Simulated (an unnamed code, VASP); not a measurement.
**KTaO3: VASP beside the unnamed code**

Wanted: the spread between two codes on one cell, functional and k mesh. The cell comes out of the VASP series on this material, whose earlier steps may have relaxed, scaled or displaced it; both programs get it as it stands.

Method: plane waves, with VASP 6.6.1 beside it; relaxation of cell and atoms at LDA, in the unnamed code.

## 1. The structure

It takes space group Pm-3m (No. 221, cubic). The conventional cell has a = 3.960 Å, b = 3.960 Å, c = 3.960 Å, α = 90.00°, β = 90.00°, γ = 90.00°. Nearest to Ta lie 6 O at 1.98 Å. Nearest to K lie 12 O at 2.80 Å. Nearest to O lie 2 Ta at 1.98 Å and 4 K at 2.80 Å. Farther neighbours and most contacts between anions are not listed.

## 2. The unnamed code: relaxation of cell and atoms, LDA

The unnamed code runs on its default PAW (the set named soft_2) files.

The relaxed volume is the usual yardstick between codes: its relative difference is about their pressure difference at one cell divided by the bulk modulus.

input.yaml

```yaml
crystal:
  lattice:
    - [3.9596743521, 0.0, 0.0]
    - [0.0, 3.9596743521, 0.0]
    - [0.0, 0.0, 3.9596743521]
  atoms:
    - { symbol: Ta, position: [0.0, 0.0, 0.0] }
    - { symbol: K, position: [0.5, 0.5, 0.5] }
    - { symbol: O, position: [0.0, 0.0, 0.5] }
    - { symbol: O, position: [0.0, 0.5, 0.0] }
    - { symbol: O, position: [0.5, 0.0, 0.0] }
hamiltonian:
  xc: lda
  pseudopotentials: { kind: paw }
kpoints:
  mp_grid: { grid: [6, 6, 6] }
scf:
  occupations: { method: gaussian, width: 0.03 }
relax:
  f_tol: 0.01
  max_steps: 60
  cell: { stress_tol: 0.05 }
output:
  forces: true
  stress: true
  write_density: true
  write_potential: true
  elf: true
  volumetric_format: npy
```

Launch:

```
$ dft run input.yaml --threads 4 --pin off --max-ram 9216MiB --backend cpu --events-out ev --progress --plain --runs-dir out
```

Numbers of over 12 decimals in the logs are rounded to 6 here.

The program printed:

```text
Engine: dft, x86_64-unknown-linux-gnu
Pseudopotentials: kind: paw
Pseudopotential: Ta, paw, valence charge 13, recommended cutoff 420 eV (normal), Ta.paw
Pseudopotential: K, paw, valence charge 9, recommended cutoff 420 eV (normal), K.paw
Pseudopotential: O, paw, valence charge 6, recommended cutoff 420 eV (normal), O.paw
Functional definition: SPW92
  exchange = slater_x
  correlation = pw_c
Crystal: 5 atoms, lattice volume = 62.084 Å³
Basis set: ecut = 420 eV, 1213 PW (Γ)
Bands: 25, of which v1, the nominal top of the filled ones, is band 20 counted from 1 (19 counted from 0)
Symmetry: 48 space group operations
Space group: Pm-3m (ITA 221), of the structure as read, at distance tolerance 4.0e-5 Å
k-points: 20 of 216
Non-local potential: Ta, projectors of the file, l = 0: 3, l = 1: 2, l = 2: 2, l = 3: 1
Non-local potential: K, projectors of the file, l = 0: 3, l = 1: 2, l = 2: 2
Non-local potential: O, projectors of the file, l = 0: 2, l = 1: 2, l = 2: 1
PAW form: soft (Blöchl's): semilocal exchange-correlation on the pseudo side does not see the compensation charge
PAW frozen core: Ta, regenerated for the run's functional, and the local potential with it (the file was generated under x = pbe(κ = 0.804, μ = 0.219515), c = pbe(β = 0.066725))
PAW frozen core: K, regenerated for the run's functional, and the local potential with it (the file was generated under x = pbe(κ = 0.804, μ = 0.219515), c = pbe(β = 0.066725))
PAW frozen core: O, regenerated for the run's functional, and the local potential with it (the file was generated under x = pbe(κ = 0.804, μ = 0.219515), c = pbe(β = 0.066725))
PAW one-centre angular grid: Ta, 590 points (default); XC on 64 Gauss nodes
PAW one-centre angular grid: K, 110 points (default); XC on 64 Gauss nodes
PAW one-centre angular grid: O, 110 points (default); XC on 64 Gauss nodes
Initial density: superposition of atomic densities (neutral atoms: chi_scale 0, normalization atom), corrected by the library's trained network
Initial wavefunctions: pseudopotential atomic-orbital guess
Functional: x = slater, c = lda
SCF iter   1: F=—  HF=-12851.076433 eV  |F-HF|=—  |Δ(HF+E_count)|=         —  Δρ=1.98e-2  dr2=2.29e-1  ethr=1.77e-3  ⟨swp⟩=6.6  Hψ=2493  notcnv=0
preconditioner: auto → Resta (q_TF=auto, 2.536 Å⁻¹)  ε∞=4.9  [insulator: Δε(μ)=1.787 eV  Ē_g=13.088 eV  σ=0.030 eV  W_gap=1.00  n_scr=18 (ndim 8)  ℏωp=25.8 eV  f_vac=0.012  D(μ)=0.00/eV (n_scr^D=0)  ε∞_Penn≈4.9]
SCF iter   2: F=—  HF=-12851.026403 eV  |F-HF|=—  |Δ(HF+E_count)|=   5.00e-2  Δρ=6.67e-3  dr2=1.38e-2  ethr=5.72e-4  ⟨swp⟩=2.1  Hψ=936  notcnv=0  defer=20
SCF iter   3: F=—  HF=-12851.022816 eV  |F-HF|=—  |Δ(HF+E_count)|=   3.59e-3  Δρ=2.56e-3  dr2=2.20e-3  ethr=3.46e-5  ⟨swp⟩=2.0  Hψ=835  notcnv=0  defer=20
SCF iter   4: F=—  HF=-12851.022201 eV  |F-HF|=—  |Δ(HF+E_count)|=   6.14e-4  Δρ=3.35e-4  dr2=5.31e-5  ethr=5.50e-6  ⟨swp⟩=2.2  Hψ=601  notcnv=0  defer=20
SCF iter   5: F=—  HF=-12851.022205 eV  |F-HF|=—  |Δ(HF+E_count)|=   4.03e-6  Δρ=5.38e-5  dr2=2.02e-6  ethr=1.33e-7  ⟨swp⟩=2.0  Hψ=745  notcnv=0  defer=20
SCF iter   6: F=—  HF=-12851.022206 eV  |F-HF|=—  |Δ(HF+E_count)|=   3.20e-7  Δρ=1.13e-5  dr2=1.29e-7  ethr=5.05e-9  ⟨swp⟩=2.1  Hψ=681  notcnv=0  defer=20
SCF iter   7: F=-12851.022206 eV  HF=-12851.022206 eV  |F-HF|=3.58e-10  |Δ(HF+E_count)|=  7.57e-10  Δρ=2.46e-6  dr2=3.10e-9  ethr=2.50e-10  ⟨swp⟩=7.8  Hψ=2892  notcnv=0
SCF 1 converged in 7 iterations: F = -12851.022206 eV  dr2 = 3.10e-9
  greatest PAW one-centre occupation: 1.000 electrons in one spin orbital (limit 2), on the Ta atom at site 0 (counted from 0), in its partial waves of l = 0
relax step   1: F+E_penalty+E_count = -12851.02220576 eV  Δ(F+E_penalty+E_count) = +0.000e0 eV  max|allowed force component| = 9.140e-29 eV/Å  Δτ_max = 0.0000 Å  P = -1.258 GPa  Ω = 62.084 Å³  (7 SCF iters, dr2 threshold 1.00e-7 eV, accepted)
[...]
relax step   2: F+E_penalty+E_count = -12851.02558988 eV  Δ(F+E_penalty+E_count) = -3.384e-3 eV  max|allowed force component| = 4.273e-30 eV/Å  Δτ_max = 0.0000 Å  P = +0.320 GPa  Ω = 61.647 Å³  energy of the carried Pulay correction = +2.093e-3 eV  (5 SCF iters, dr2 threshold 5.00e-7 eV, accepted)
[...]
relax step   3: F+E_penalty+E_count = -12851.02525400 eV  Δ(F+E_penalty+E_count) = +3.359e-4 eV  max|allowed force component| = 8.309e-30 eV/Å  Δτ_max = 0.0000 Å  P = -0.002 GPa  Ω = 61.735 Å³  energy of the carried Pulay correction = +1.670e-3 eV  (4 SCF iters, dr2 threshold 2.56e-7 eV, accepted)
[...]
relax step   4: F+E_penalty+E_count = -12851.02350248 eV  Δ(F+E_penalty+E_count) = +1.752e-3 eV  max|allowed force component| = 2.314e-30 eV/Å  Δτ_max = 0.0000 Å  P = -0.046 GPa  Ω = 61.735 Å³  stress off target by 4.57e-2 GPa  SCF on the basis re-selected at this cell (its energy is not comparable with the rows above)  (5 SCF iters)
basis re-selected at this cell: Δ(F+E_penalty+E_count) = +1.752e-3 eV, ΔP = -0.043 GPa vs the last step (what re-selecting the basis moved, of the pressure what is left beyond the Pulay correction that the steps carried, after the strain that the cell walked since its last selection, with what the two solves' SCF thresholds leave and, on support functions, any second-order correction that the steps lacked; it is no m [...]
SCF converged after 5 iterations
Free energy (F): -12851.023502 eV
Harris-Foulkes:  -12851.023502 eV  (|F-HF|=1.82e-12)
Internal energy: -12851.023502 eV  (E = F + TS)
E sigma→0 (E₀):  -12851.023502 eV
Fermi energy:    9.840575 eV
--- Per-component energies (eV) ---
  E_band       = -248.689817
  E_kinetic    = 1143.919782
  E_local      = -2194.398607  (includes V_loc(G=0)·N_el)
  E_nonlocal   = 185.306144
  E_hartree    = 762.385763
  E_xc         = -568.269685
  E_vxc        = -648.529825  (∫ρ·V_xc dr)
  E_paw        = -9333.708052  (= ΣΔE_a)
  E_vpaw       = -259.766394  (= ΣTr[D̂ρ^β])
  E_aug_tail   = 0.007477  (compensation charges beyond the density's cutoff)
  E_ewald      = -2847.073492
  E_core_change = 0.807167  (= ΣΔE_core)
  E_smearing   = -0.000000  (= −TS)
  E_closure    = 0.000000  (closes the sum)
  Σ components = -12851.023502   (vs F -12851.023502, Δ=0.00e0)
--- Forces (eV/Å), atoms counted from 1 ---
  atom   1  Ta     0.00000000    -0.00000000     0.00000000
  atom   2  K     -0.00000000    -0.00000000     0.00000000
  atom   3  O      0.00000000     0.00000000     0.00000000
  atom   4  O      0.00000000    -0.00000000     0.00000000
  atom   5  O     -0.00000000    -0.00000000     0.00000000
  max |Σ_I F_I| component: 1.04e-29 eV/Å
--- Stress (GPa, compression-positive) ---
       -0.045699       0.000000       0.000000
        0.000000      -0.045699       0.000000
       -0.000000       0.000000      -0.045699
  P = ⅓ Tr σ = -0.0457 GPa (-0.457 kbar)
--- Band table (eV; the first three rows and the last of 20) ---
  k-point 0: bands = [... 16 lower, 7.6662, 8.1777, 8.1777, 8.1777, 10.9045, 10.9045, 10.9045, 15.3714, ... 1 higher]
  k-point 1: bands = [... 16 lower, 7.4591, 7.5294, 8.0578, 8.0578, 10.9472, 11.7496, 11.7496, 15.8457, ... 1 higher]
  k-point 2: bands = [... 16 lower, 6.7727, 7.2750, 7.9697, 7.9697, 11.0359, 13.1993, 13.1993, 15.9470, ... 1 higher]
  k-point 19: bands = [... 16 lower, 4.7616, 8.7767, 8.7767, 8.7767, 15.4542, 15.4542, 15.4542, 17.5905, ... 1 higher]
--- Relaxed structure (3 steps of the walk, 3 accepted, 1 SCFs on fresh bases) ---
  F+E_penalty+E_count = -12851.02350248 eV   max|allowed force component| = 2.314e-30 eV/Å   (the final SCF, on the basis selected at the relaxed cell)
  cell:  # Å, volume = 61.7351 Å³
    - [3.952248, 0, 0]
    - [0, 3.952248, 0]
    - [0, 0, 3.952248]
  atoms:
    - { symbol: Ta, position: [0, 0, 0] }
    - { symbol: K, position: [0.5, 0.5, 0.5] }
    - { symbol: O, position: [0, 0, 0.5] }
    - { symbol: O, position: [0, 0.5, 0] }
    - { symbol: O, position: [0.5, 0, 0] }
```

Wall time 2.2 s (4 threads of Intel Xeon 6975P-C (Granite Rapids), shared host); peak memory 0.42 GiB; 5 s of CPU time.

## 3. VASP: relaxation of cell and atoms, LDA

The same cell, functional (in two slightly different forms), mesh and smearing now go to VASP, with its own data sets and cutoff.

Lines of VASP's logs that name or quote its potential files are left out.

INCAR

```
SYSTEM = KTaO3
PREC = Accurate
ENCUT = 520
EDIFF = 1E-06
NELM = 100
ISMEAR = 0
SIGMA = 0.03
LREAL = .FALSE.
ALGO = Normal
GGA = CA
NBANDS = 25
LORBIT = 11
LWAVE = .FALSE.
LCHARG = .FALSE.
KPAR = 4
IBRION = 2
NSW = 50
ISIF = 3
EDIFFG = -0.004
```

POSCAR

```
KTaO3
1.0
    3.9596743521      0.0000000000      0.0000000000
    0.0000000000      3.9596743521      0.0000000000
    0.0000000000      0.0000000000      3.9596743521
Ta K O
1 1 3
Direct
    0.0000000000      0.0000000000      0.0000000000
    0.5000000000      0.5000000000      0.5000000000
    0.0000000000      0.0000000000      0.5000000000
    0.0000000000      0.5000000000      0.0000000000
    0.5000000000      0.0000000000      0.0000000000
```

KPOINTS

```
Automatic mesh
0
Gamma
6 6 6
0 0 0
```

PAW data sets: Ta_pv, K_sv and O (LDA family, release 64).

Launch:

```
$ mpirun -np 4 vasp_std
```

The program printed:

```text
[banner, memory and clock lines left out]
running    4 mpi-ranks, on    1 nodes
 distrk:  each k-point on    1 cores,    4 groups
 distr:  one band on    1 cores,    1 groups

 POSCAR found type information on POSCAR TaK O
 POSCAR found :  3 types and       5 ions
 LDA part: xc-table for (Slater(with rela. corr.)+CA(PZ))
 , standard interpolation
 POSCAR, INCAR and KPOINTS ok, starting setup
 FFT: planning ... GRIDC
 FFT: planning ... GRID_SOFT
 FFT: planning ... GRID
 WAVECAR not read
 entering main loop
       N       E                     dE             d eps       ncg     rms          rms(c)
DAV:   1     0.329955624404E+03    0.32996E+03   -0.20907E+04  1000   0.154E+03
DAV:   2    -0.333962326089E+02   -0.36335E+03   -0.35360E+03  1172   0.441E+02
DAV:   3    -0.528010241809E+02   -0.19405E+02   -0.19341E+02  1479   0.982E+01
DAV:   4    -0.533018874029E+02   -0.50086E+00   -0.49985E+00  1599   0.114E+01
DAV:   5    -0.533061412457E+02   -0.42538E-02   -0.42524E-02  1373   0.961E-01    0.353E+01
DAV:   6    -0.453859100230E+02    0.79202E+01   -0.38377E+01  1250   0.425E+01    0.142E+01
DAV:   7    -0.451581294692E+02    0.22778E+00   -0.22395E+00  1330   0.963E+00    0.936E+00
DAV:   8    -0.450686307787E+02    0.89499E-01   -0.35853E-01  1276   0.499E+00    0.180E+00
DAV:   9    -0.450590631126E+02    0.95677E-02   -0.28373E-02  1288   0.130E+00    0.238E-01
DAV:  10    -0.450579387547E+02    0.11244E-02   -0.92639E-03  1371   0.655E-01    0.960E-02
DAV:  11    -0.450578755001E+02    0.63255E-04   -0.78844E-04  1386   0.193E-01    0.310E-02
DAV:  12    -0.450578773545E+02   -0.18544E-05   -0.27693E-05  1491   0.402E-02    0.670E-03
DAV:  13    -0.450578768592E+02    0.49529E-06   -0.24621E-06  1094   0.121E-02
   1 F= -.45057877E+02 E0= -.45057877E+02  d E =-.450579E+02
 curvature:   0.00 expect dE= 0.000E+00 dE for cont linesearch  0.000E+00
 trial: gam= 0.00000 g(F)=  0.000E+00 g(S)=  0.186E-04 ort = 0.000E+00 (trialstep = 0.100E+01)
 search vector abs. value=  0.186E-04
 bond charge predicted
       N       E                     dE             d eps       ncg     rms          rms(c)
DAV:   1    -0.450579857212E+02   -0.10837E-03   -0.32493E-03  1222   0.531E-01    0.101E-01
DAV:   2    -0.450578908663E+02    0.94855E-04   -0.32654E-04  1209   0.128E-01    0.451E-02
DAV:   3    -0.450578720319E+02    0.18834E-04   -0.33554E-05  1337   0.550E-02    0.175E-02
DAV:   4    -0.450578701763E+02    0.18556E-05   -0.12336E-05  1434   0.213E-02    0.100E-02
DAV:   5    -0.450578703271E+02   -0.15077E-06   -0.53197E-07   898   0.541E-03
   2 F= -.45057870E+02 E0= -.45057870E+02  d E =0.653211E-05
 trial-energy change:    0.000007  1 .order    0.000003   -0.000019    0.000026
 step:   0.4222(harm=  0.4222)  dis= 0.00000  next Energy=   -45.057881 (dE=-0.393E-05)
 bond charge predicted
       N       E                     dE             d eps       ncg     rms          rms(c)
DAV:   1    -0.450579178254E+02   -0.47649E-04   -0.11119E-03  1124   0.310E-01    0.579E-02
DAV:   2    -0.450578865899E+02    0.31236E-04   -0.11004E-04  1171   0.746E-02    0.262E-02
DAV:   3    -0.450578802665E+02    0.63234E-05   -0.11067E-05  1295   0.316E-02    0.978E-03
DAV:   4    -0.450578796141E+02    0.65243E-06   -0.39523E-06  1236   0.122E-02
   3 F= -.45057880E+02 E0= -.45057880E+02  d E =-.275484E-05
 curvature:  -0.21 expect dE=-0.173E-06 dE for cont linesearch -0.173E-06
 trial: gam= 0.00000 g(F)=  0.363E-65 g(S)=  0.820E-06 ort =-0.391E-05 (trialstep = 0.884E+00)
 search vector abs. value=  0.820E-06
 reached required accuracy - stopping structural energy minimisation
```

Parts of OUTCAR (step 3):

```text
ion  position               nearest neighbor table
   1  0.000  0.000  0.000-   3 1.98   4 1.98   5 1.98   3 1.98   4 1.98   5 1.98   2 3.43   2 3.43
                             2 3.43   2 3.43   2 3.43   2 3.43   2 3.43   2 3.43
   2  0.500  0.500  0.500-   3 2.80   4 2.80   5 2.80   4 2.80   5 2.80   3 2.80   5 2.80   5 2.80
                             3 2.80   4 2.80   4 2.80   3 2.80   1 3.43   1 3.43   1 3.43   1 3.43
   3  0.000  0.000  0.500-   1 1.98   1 1.98   2 2.80   2 2.80   2 2.80   2 2.80
   4  0.000  0.500  0.000-   1 1.98   1 1.98   2 2.80   2 2.80   2 2.80   2 2.80
   5  0.500  0.000  0.000-   1 1.98   1 1.98   2 2.80   2 2.80   2 2.80   2 2.80

  LATTYP: Found a simple cubic cell.
 ALAT       =     3.9596743521

 Subroutine GETGRP returns: Found 48 space group operations
 (whereof 48 operations were pure point group operations)

The static configuration has the point symmetry O_h .

 Found     20 irreducible k-points:

   k-points           NKPTS =     20   k-points in BZ     NKDIM =     20   number of bands    NBANDS=     25

   dimension x,y,z NGX =    30 NGY =   30 NGZ =   30
   dimension x,y,z NGXF=    60 NGYF=   60 NGZF=   60

   ENCUT  =  520.0 eV  38.22 Ry    6.18 a.u.   7.36  7.36  7.36*2*pi/ulx,y,z

   NELECT =      38.0000    total number of electrons

 k-points in reciprocal lattice and weights: Automatic mesh
   0.00000000  0.00000000  0.00000000       0.005
   0.16666667  0.00000000  0.00000000       0.028
   0.33333333  0.00000000  0.00000000       0.028
   0.50000000  0.00000000  0.00000000       0.014
   0.16666667  0.16666667  0.00000000       0.056
   0.33333333  0.16666667  0.00000000       0.111
   0.50000000  0.16666667  0.00000000       0.056
   0.33333333  0.33333333  0.00000000       0.056
   0.50000000  0.33333333  0.00000000       0.056
[...]
0.50000000  0.50000000  0.33333333       0.028
   0.50000000  0.50000000  0.50000000       0.005

 average (electrostatic) potential at core
       1 -40.9880       2 -32.0191       3 -72.8633       4 -72.8633       5 -72.8633

 E-fermi :   1.9202

 k-point     1 :       0.0000    0.0000    0.0000
  band No.  band energies     occupation
    ...
     15       0.5611      2.00000
     16       0.5611      2.00000
     17       1.0595      2.00000
     18       1.0595      2.00000
     19       1.0595      2.00000
     20       3.7361      0.00000
     21       3.7361      0.00000
     22       3.7361      0.00000
     23       8.2207      0.00000
     24       8.6845      0.00000
    ...

 k-point     2 :       0.1667    0.0000    0.0000
  band No.  band energies     occupation
    ...
     15       0.1422      2.00000
     16       0.3449      2.00000
     17       0.4249      2.00000
     18       0.9404      2.00000
     19       0.9404      2.00000
     20       3.7784      0.00000
     21       4.5830      0.00000
     22       4.5830      0.00000
     23       8.6883      0.00000
     24       8.7008      0.00000
    ...

 k-point     3 :       0.3333    0.0000    0.0000
  band No.  band energies     occupation
    ...
     15      -0.4680      2.00000
     16      -0.3360      2.00000
     17       0.1715      2.00000
     18       0.8535      2.00000
     19       0.8535      2.00000
     20       3.8660      0.00000
     21       6.0280      0.00000
     22       6.0280      0.00000
     23       8.7198      0.00000
     24       9.6595      0.00000
    ...

  Total       -0.0053213     -0.0053213     -0.0053213     -0.0000000     -0.0000000     -0.0000000
  in kB       -0.1372823     -0.1372823     -0.1372823     -0.0000000     -0.0000000     -0.0000000
  external PRESSURE =      -0.1372823 kB  Pullay stress =       0.0000000 kB

  energy-cutoff  :      520.00
  volume of cell :       62.10
      direct lattice vectors                 reciprocal lattice vectors
     3.960083626 -0.000000000  0.000000000     0.252519920  0.000000000  0.000000000
    -0.000000000  3.960083626  0.000000000     0.000000000  0.252519920  0.000000000
    -0.000000000 -0.000000000  3.960083626    -0.000000000 -0.000000000  0.252519920

 POSITION                                       TOTAL-FORCE (eV/Angst)
 -----------------------------------------------------------------------------------
      0.00000      0.00000      0.00000        -0.000000      0.000000      0.000000
      1.98004      1.98004      1.98004         0.000000     -0.000000      0.000000
     -0.00000     -0.00000      1.98004        -0.000000     -0.000000      0.000000
     -0.00000      1.98004      0.00000        -0.000000      0.000000      0.000000
      1.98004     -0.00000      0.00000        -0.000000      0.000000      0.000000
 -----------------------------------------------------------------------------------
    total drift:                                0.000000     -0.000000      0.000000

  FREE ENERGIE OF THE ION-ELECTRON SYSTEM (eV)
  ---------------------------------------------------
  free  energy   TOTEN  =       -45.0578796141 eV

  energy  without entropy=      -45.0578796141  energy(sigma->0) =      -45.05787961

 reached required accuracy - stopping structural energy minimisation

 total charge
# of ion       s       p       d       tot
------------------------------------------
    1        0.357   6.378   2.117   8.852
    2        1.960   5.584   0.053   7.597
    3        1.553   3.509   0.000   5.062
    4        1.553   3.509   0.000   5.062
    5        1.553   3.509   0.000   5.062
--------------------------------------------------
tot          6.975  22.489   2.171  31.635

[... 3 further parts left out ...]
```

CONTCAR:

```
KTaO3
   1.00000000000000
     3.9600836264356918   -0.0000000000000000    0.0000000000000000
    -0.0000000000000000    3.9600836264356918    0.0000000000000000
    -0.0000000000000000   -0.0000000000000000    3.9600836264356918
  Ta              K               O
     1     1     3
Direct
     0.0000000000000000    0.0000000000000000    0.0000000000000000
     0.5000000000000000    0.5000000000000000    0.5000000000000000
     0.0000000000000000    0.0000000000000000    0.5000000000000000
     0.0000000000000000    0.5000000000000000    0.0000000000000000
     0.5000000000000000    0.0000000000000000    0.0000000000000000
```

The run keeps the 48 symmetry operations of its start, so it cannot find a distortion of lower symmetry.

## 4. Comparison

Known differences besides the PAW data sets themselves: the two LDA forms differ slightly; both relaxations stop at a tolerance, which leaves soft axes loose, and VASP keeps its plane-wave basis; the data sets hold 40 valence electrons in the unnamed code (default PAW (the set named soft_2) files) and 38 in VASP; the cutoff is 420 eV in the unnamed code and 520 eV in VASP; the unnamed code makes its cores anew for this functional, VASP keeps those of its LDA data sets; the unnamed code adds a Pulay correction to the stress that steers its cell, VASP none. Total energies have different zeros and are not compared.

The two programs side by side:

| quantity | unnamed code | VASP | difference |
| --- | --- | --- | --- |
| volume (Å³) | 61.74 | 62.10 | -0.59 % |
| edge a after relaxation, in the typed setting (Å) | 3.952 | 3.960 | -0.20 % |

The walks stopped with -0.05 GPa left in the unnamed code and -0.01 GPa in VASP; each walk ends within a tolerance, so the volume difference is uncertain by about these residues over the bulk modulus, most in soft cells.

## 5. What came out

* difference in volume (relaxation of cell and atoms, LDA): -0.59 %

**Reading.** The difference in volume is -0.59 % (relaxation of cell and atoms, LDA), within the 1.2 % picked in this series as the mark of a large difference, as far as the stopping tolerances let one tell. How closely two codes agree says nothing of how well the functional describes the real material.

[Lines on the potential files, build, host, timing and source positions are cut from VASP's logs without a mark.]

[Logs are printed without paths, hosts, clocks, repeated set-up lines and the standing remarks that a program may print on its own settings, such as how far it seeks lower states.]

[Hosts, paths, dates, database ids (printed as entryN), source tags and the programs' standing remarks are cut or masked in the printed files.]
